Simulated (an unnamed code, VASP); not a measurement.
## HfO2 in two plane-wave programs

Wanted: the spread between two codes on one cell, functional and k mesh. The cell is taken from a series of runs on this material, whose earlier steps may have relaxed, scaled, displaced or heated it; both programs get it as it stands.

Calculated with the unnamed code; plane waves, with VASP 6.6.1 beside it; electric field gradients at r2SCAN and electric field gradients at PBE.

### 1. Starting point

It takes space group P4_2/nmc (No. 137, tetragonal). The conventional cell has a = 3.558 Å, b = 3.558 Å, c = 5.172 Å, α = 90.00°, β = 90.00°, γ = 90.00°. Nearest to Hf lie 8 O at 2.05 to 2.37 Å. O has 4 Hf at 2.05 to 2.37 Å nearest. Farther neighbours and most contacts between anions are not listed.

As a file:

```cif
data_structure
_symmetry_space_group_name_H-M 'P 1'
_symmetry_Int_Tables_number 1
_cell_length_a 3.5580
_cell_length_b 3.5580
_cell_length_c 5.1719
_cell_angle_alpha 90.000
_cell_angle_beta 90.000
_cell_angle_gamma 90.000
_cell_volume 65.47
loop_
_atom_site_label
_atom_site_type_symbol
_atom_site_fract_x
_atom_site_fract_y
_atom_site_fract_z
_atom_site_occupancy
Hf1 Hf 0.50000 0.50000 0.50000 1
Hf2 Hf 0.00000 0.00000 0.00000 1
O3 O 0.00000 0.50000 0.69721 1
O4 O 0.50000 0.00000 0.80279 1
O5 O 0.50000 0.00000 0.30279 1
O6 O 0.00000 0.50000 0.19721 1
```

### 2. VASP: electric field gradients, r2SCAN

Field gradients test the density near the nuclei, where the PAW reconstruction matters most.

Lines of VASP's logs that name or quote its potential files are left out.

The input, INCAR:

```
SYSTEM = HfO2
PREC = Accurate
ENCUT = 670
EDIFF = 1E-06
NELM = 100
ISMEAR = -1
SIGMA = 0.05
LREAL = .FALSE.
ALGO = Normal
METAGGA = R2SCAN
LASPH = .TRUE.
NBANDS = 30
LORBIT = 11
LWAVE = .FALSE.
LCHARG = .FALSE.
KPAR = 2
ISIF = 2
LEFG = .TRUE.
```

The input, POSCAR:

```
HfO2
1.0
    3.5580193300      0.0000000000      0.0000000000
    0.0000000000      3.5580193300      0.0000000000
    0.0000000000      0.0000000000      5.1718612100
Hf O
2 4
Direct
    0.5000000000      0.5000000000      0.5000000000
    0.0000000000      0.0000000000      0.0000000000
    0.0000000000      0.5000000000      0.6972078800
    0.5000000000      0.0000000000      0.8027921200
    0.5000000000      0.0000000000      0.3027921200
    0.0000000000      0.5000000000      0.1972078800
```

The input, KPOINTS:

```
Automatic mesh
0
Gamma
8 8 6
0 0 0
```

PAW data sets: Hf_sv_GW and O_GW (PBE family, release 64).

Started as:

```bash
mpirun -np 2 vasp_std
```

Numbers of over 12 decimals in the logs are rounded to 6 here.

What it wrote:

```text
[banner, memory and clock lines left out]
running    2 mpi-ranks, on    1 nodes
 distrk:  each k-point on    1 cores,    2 groups
 distr:  one band on    1 cores,    1 groups

 POSCAR found type information on POSCAR HfO
 POSCAR found :  2 types and       6 ions
|                                                                             |
|               ----> ADVICE to this user running VASP <----                  |
|                                                                             |
|     You enforced a specific xc type in the INCAR file but a different       |
|     [... a line on the potential file left out ...]
|     I HOPE YOU KNOW WHAT YOU ARE DOING!                                     |
|                                                                             |

 LDA part: xc-table for (None), standard interpolation
 POSCAR, INCAR and KPOINTS ok, starting setup
 FFT: planning ... GRIDC
 FFT: planning ... GRID_SOFT
 FFT: planning ... GRID
 WAVECAR not read
 entering main loop
       N       E                     dE             d eps       ncg     rms          rms(c)
DAV:   1     0.685766321076E+03    0.68577E+03   -0.31388E+04  3600   0.208E+03
DAV:   2    -0.107725850076E+03   -0.79349E+03   -0.73591E+03  5464   0.850E+02
DAV:   3    -0.168692664622E+03   -0.60967E+02   -0.60246E+02  4762   0.221E+02
DAV:   4    -0.170406782076E+03   -0.17141E+01   -0.17080E+01  4776   0.368E+01
DAV:   5    -0.170467766024E+03   -0.60984E-01   -0.60947E-01  4836   0.693E+00    0.682E+01
DAV:   6    -0.142189778083E+03    0.28278E+02   -0.35981E+01  5858   0.444E+01    0.498E+01
DAV:   7    -0.142774465898E+03   -0.58469E+00   -0.67793E+00  5668   0.177E+01    0.356E+01
DAV:   8    -0.143624883685E+03   -0.85042E+00   -0.99412E+00  5650   0.342E+01    0.403E+01
DAV:   9    -0.142717338828E+03    0.90754E+00   -0.63824E+00  5786   0.263E+01    0.901E+00
DAV:  10    -0.142707726905E+03    0.96119E-02   -0.81728E-02  4358   0.209E+00    0.566E+00
DAV:  11    -0.142695655044E+03    0.12072E-01   -0.28828E-02  5360   0.158E+00    0.339E+00
DAV:  12    -0.142693811851E+03    0.18432E-02   -0.38203E-03  5544   0.507E-01    0.635E-01
DAV:  13    -0.142692951262E+03    0.86059E-03   -0.15336E-02  5880   0.105E+00    0.173E-01
DAV:  14    -0.142692576716E+03    0.37455E-03   -0.22635E-03  5836   0.395E-01    0.191E-01
DAV:  15    -0.142692570866E+03    0.58501E-05   -0.38870E-05  4496   0.504E-02    0.347E-02
DAV:  16    -0.142692571564E+03   -0.69821E-06   -0.17268E-06  3044   0.128E-02
ion   1
     0.0000000     0.0000000    -0.0000000    -1.2996339    -0.0000000    -0.0000000
     0.0000654     0.0000000    -0.0000000    -1.2996339    -0.0000000    -0.0000000
     0.0000901     0.0000000    -0.0000000    -1.2996339    -0.0000000    -0.0000000
     0.0001241     0.0000000    -0.0000000    -1.2996339    -0.0000000    -0.0000000
     0.0001709     0.0000000    -0.0000000    -1.2996340    -0.0000000    -0.0000000

     0.0000000     0.0000000    -0.0000000  -120.8464906    -0.0000000    -0.0000000
     0.0000654     0.0000000    -0.0000000  -120.7634781    -0.0000000    -0.0000000
     0.0000901     0.0000000    -0.0000000  -120.7241962    -0.0000000    -0.0000000
     0.0001241     0.0000000    -0.0000000  -120.6645129    -0.0000000    -0.0000000
     0.0001709     0.0000000    -0.0000000  -120.5742444    -0.0000000    -0.0000000

ion   2
     0.0000000     0.0000000    -0.0000000    -1.2996339    -0.0000000     0.0000000
     0.0000654     0.0000000    -0.0000000    -1.2996339    -0.0000000     0.0000000
     0.0000901     0.0000000    -0.0000000    -1.2996339    -0.0000000     0.0000000
     0.0001241     0.0000000    -0.0000000    -1.2996339    -0.0000000     0.0000000
     0.0001709     0.0000000    -0.0000000    -1.2996340    -0.0000000     0.0000000

     0.0000000     0.0000000    -0.0000000  -120.8464906    -0.0000000     0.0000000
     0.0000654     0.0000000    -0.0000000  -120.7634781    -0.0000000     0.0000000
     0.0000901     0.0000000    -0.0000000  -120.7241962    -0.0000000     0.0000000
     0.0001241     0.0000000    -0.0000000  -120.6645129    -0.0000000     0.0000000
     0.0001709     0.0000000    -0.0000000  -120.5742444    -0.0000000     0.0000000

ion   3
     0.0000000     0.0000000     0.0000000     1.0605954    -0.0000000     4.1882261
     0.0000293     0.0000000     0.0000000     1.0605954    -0.0000000     4.1882261
     0.0000403     0.0000000     0.0000000     1.0605954    -0.0000000     4.1882261
     0.0000555     0.0000000     0.0000000     1.0605953    -0.0000000     4.1882260
     0.0000765     0.0000000     0.0000000     1.0605953    -0.0000000     4.1882260

     0.0000000     0.0000000     0.0000000     3.5166130    -0.0000000     9.5048418
     0.0000293     0.0000000     0.0000000     3.5166121    -0.0000000     9.5048398
     0.0000403     0.0000000     0.0000000     3.5166115    -0.0000000     9.5048385
     0.0000555     0.0000000     0.0000000     3.5166104    -0.0000000     9.5048362
     0.0000765     0.0000000     0.0000000     3.5166086    -0.0000000     9.5048323

ion   4
     0.0000000     0.0000000     0.0000000     1.0605954    -0.0000000     4.1882261
     0.0000293     0.0000000     0.0000000     1.0605954    -0.0000000     4.1882261
     0.0000403     0.0000000     0.0000000     1.0605954    -0.0000000     4.1882261
     0.0000555     0.0000000     0.0000000     1.0605953    -0.0000000     4.1882260
     0.0000765     0.0000000     0.0000000     1.0605953    -0.0000000     4.1882260

     0.0000000     0.0000000     0.0000000     3.5166130    -0.0000000     9.5048418
     0.0000293     0.0000000     0.0000000     3.5166121    -0.0000000     9.5048398
     0.0000403     0.0000000     0.0000000     3.5166115    -0.0000000     9.5048385
     0.0000555     0.0000000     0.0000000     3.5166104    -0.0000000     9.5048362
     0.0000765     0.0000000     0.0000000     3.5166086    -0.0000000     9.5048323

ion   5
     0.0000000    -0.0000000    -0.0000000     1.0605954    -0.0000000    -4.1882261
     0.0000293    -0.0000000    -0.0000000     1.0605954    -0.0000000    -4.1882261
     0.0000403    -0.0000000    -0.0000000     1.0605954    -0.0000000    -4.1882261
     0.0000555    -0.0000000    -0.0000000     1.0605953    -0.0000000    -4.1882260
     0.0000765    -0.0000000    -0.0000000     1.0605953    -0.0000000    -4.1882260

     0.0000000    -0.0000000    -0.0000000     3.5166130    -0.0000000    -9.5048418
     0.0000293    -0.0000000    -0.0000000     3.5166121    -0.0000000    -9.5048398
     0.0000403    -0.0000000    -0.0000000     3.5166115    -0.0000000    -9.5048385
     0.0000555    -0.0000000    -0.0000000     3.5166104    -0.0000000    -9.5048362
     0.0000765    -0.0000000    -0.0000000     3.5166086    -0.0000000    -9.5048323

ion   6
     0.0000000     0.0000000    -0.0000000     1.0605954    -0.0000000    -4.1882261
     0.0000293     0.0000000    -0.0000000     1.0605954    -0.0000000    -4.1882261
     0.0000403     0.0000000    -0.0000000     1.0605954    -0.0000000    -4.1882261
     0.0000555     0.0000000    -0.0000000     1.0605953    -0.0000000    -4.1882260
     0.0000765     0.0000000    -0.0000000     1.0605953    -0.0000000    -4.1882260

     0.0000000     0.0000000    -0.0000000     3.5166130    -0.0000000    -9.5048418
     0.0000293     0.0000000    -0.0000000     3.5166121    -0.0000000    -9.5048398
     0.0000403     0.0000000    -0.0000000     3.5166115    -0.0000000    -9.5048385
     0.0000555     0.0000000    -0.0000000     3.5166104    -0.0000000    -9.5048362
     0.0000765     0.0000000    -0.0000000     3.5166086    -0.0000000    -9.5048323

   1 F= -.14269257E+03 E0= -.14269257E+03  d E =-.309340E-10
```

From OUTCAR (step 2):

```text
ion  position               nearest neighbor table
   1  0.500  0.500  0.500-   3 2.05   5 2.05   5 2.05   3 2.05   4 2.37   4 2.37   6 2.37   6 2.37

  LATTYP: Found a simple tetragonal cell.
 ALAT       =     3.5580193300
 C/A-ratio  =     1.4535787275

 Subroutine GETGRP returns: Found 16 space group operations
 (whereof  8 operations were pure point group operations)

The static configuration has the point symmetry D_2d.
 The point group associated with its full space group is D_4h.

 Found     60 irreducible k-points:

   k-points           NKPTS =     60   k-points in BZ     NKDIM =     60   number of bands    NBANDS=     30

   dimension x,y,z NGX =    30 NGY =   30 NGZ =   48
   dimension x,y,z NGXF=    60 NGYF=   60 NGZF=   96

   ENCUT  =  670.0 eV  49.24 Ry    7.02 a.u.   7.51  7.51 10.92*2*pi/ulx,y,z

   NELECT =      48.0000    total number of electrons

 k-points in reciprocal lattice and weights: Automatic mesh
   0.00000000  0.00000000  0.00000000       0.003
   0.12500000  0.00000000  0.00000000       0.010
   0.25000000  0.00000000  0.00000000       0.010
   0.37500000  0.00000000  0.00000000       0.010
   0.50000000  0.00000000  0.00000000       0.005
   0.12500000  0.12500000  0.00000000       0.010
   0.25000000  0.12500000  0.00000000       0.021
   0.37500000  0.12500000  0.00000000       0.021
   0.50000000  0.12500000  0.00000000       0.010
[...]
0.50000000  0.37500000  0.50000000       0.010
   0.50000000  0.50000000  0.50000000       0.003

 average (electrostatic) potential at core
       1 -90.9101       2 -90.9101       3 -70.9096       4 -70.9096       5 -70.9096
       6 -70.9096

 E-fermi :   6.9002

 k-point     1 :       0.0000    0.0000    0.0000
  band No.  band energies     occupation
    ...
     20       4.4390      2.00000
     21       5.1119      2.00000
     22       5.6415      2.00000
     23       5.7037      2.00000
     24       5.7037      2.00000
     25      11.0791      0.00000
     26      11.0889      0.00000
     27      12.3352      0.00000
     28      12.5220      0.00000
     29      13.0402      0.00000
    ...

 k-point     2 :       0.1250    0.0000    0.0000
  band No.  band energies     occupation
    ...
     20       4.3320      2.00000
     21       5.1093      2.00000
     22       5.4100      2.00000
     23       5.5882      2.00000
     24       5.6744      2.00000
     25      11.2644      0.00000
     26      11.3463      0.00000
     27      12.2700      0.00000
     28      12.5156      0.00000
     29      13.4160      0.00000
    ...

 k-point     3 :       0.2500    0.0000    0.0000
  band No.  band energies     occupation
    ...
     20       3.9513      2.00000
     21       4.7581      2.00000
     22       5.0166      2.00000
     23       5.5036      2.00000
     24       5.7209      2.00000
     25      11.4994      0.00000
     26      11.8831      0.00000
     27      11.9812      0.00000
     28      12.5112      0.00000
     29      13.9994      0.00000
    ...

  Total        1.2407573      1.2407573      0.8758843      0.0000000      0.0000000      0.0000000
  in kB       30.3622511     30.3622511     21.4335370      0.0000000      0.0000000      0.0000000
  external PRESSURE =      27.3860130 kB  Pullay stress =       0.0000000 kB

  energy-cutoff  :      670.00
  volume of cell :       65.47
      direct lattice vectors                 reciprocal lattice vectors
     3.558019330  0.000000000  0.000000000     0.281055247  0.000000000  0.000000000
     0.000000000  3.558019330  0.000000000     0.000000000  0.281055247  0.000000000
     0.000000000  0.000000000  5.171861210     0.000000000  0.000000000  0.193353990

 POSITION                                       TOTAL-FORCE (eV/Angst)
 -----------------------------------------------------------------------------------
      1.77901      1.77901      2.58593        -0.000000     -0.000000      0.000000
      0.00000      0.00000      0.00000         0.000000      0.000000      0.000000
      0.00000      1.77901      3.60586         0.000000     -0.000000      0.098228
      1.77901      0.00000      4.15193        -0.000000      0.000000     -0.098228
      1.77901      0.00000      1.56600         0.000000      0.000000     -0.098228
      0.00000      1.77901      1.01993         0.000000      0.000000      0.098228
 -----------------------------------------------------------------------------------
    total drift:                                0.000000     -0.000000      0.000000

  FREE ENERGIE OF THE ION-ELECTRON SYSTEM (eV)
  ---------------------------------------------------
  free  energy   TOTEN  =      -142.6925715641 eV

  energy  without entropy=     -142.6925715641  energy(sigma->0) =     -142.69257156

 Electric field gradients after diagonalization (V/A^2)
 (convention: |V_zz| > |V_xx| > |V_yy|)
----------------------------------------------------------------------
 ion       V_xx      V_yy      V_zz     asymmetry (V_yy - V_xx)/ V_zz
----------------------------------------------------------------------
   1     -75.483   -75.483   150.967       0.000
   2     -75.483   -75.483   150.967       0.000
   3      -5.496    -4.757    10.254       0.072
   4      -5.496    -4.757    10.254       0.072
   5      -5.496    -4.757    10.254       0.072
   6      -5.496    -4.757    10.254       0.072
----------------------------------------------------------------------

 total charge
# of ion       s       p       d       f       tot
--------------------------------------------------
    1        3.405   6.043   1.148   0.136  10.732
    2        3.405   6.043   1.148   0.136  10.732
    3        1.536   3.543   0.000   0.000   5.079
    4        1.536   3.543   0.000   0.000   5.079
    5        1.536   3.543   0.000   0.000   5.079
    6        1.536   3.543   0.000   0.000   5.079
--------------------------------------------------
tot         12.954  26.257   2.296   0.273  41.781

[... 3 further parts left out ...]
```

The atoms bear forces, and field gradients depend strongly on their positions.

[end of part 1 of 2]

[Lines on the potential files, build, host, timing and source positions are cut from VASP's logs without a mark.]

[Logs are printed without paths, hosts, clocks, repeated set-up lines and the standing remarks that a program may print on its own settings, such as how far it seeks lower states.]

[Hosts, paths, dates, database ids (printed as entryN), source tags and the programs' standing remarks are cut or masked in the printed files.]
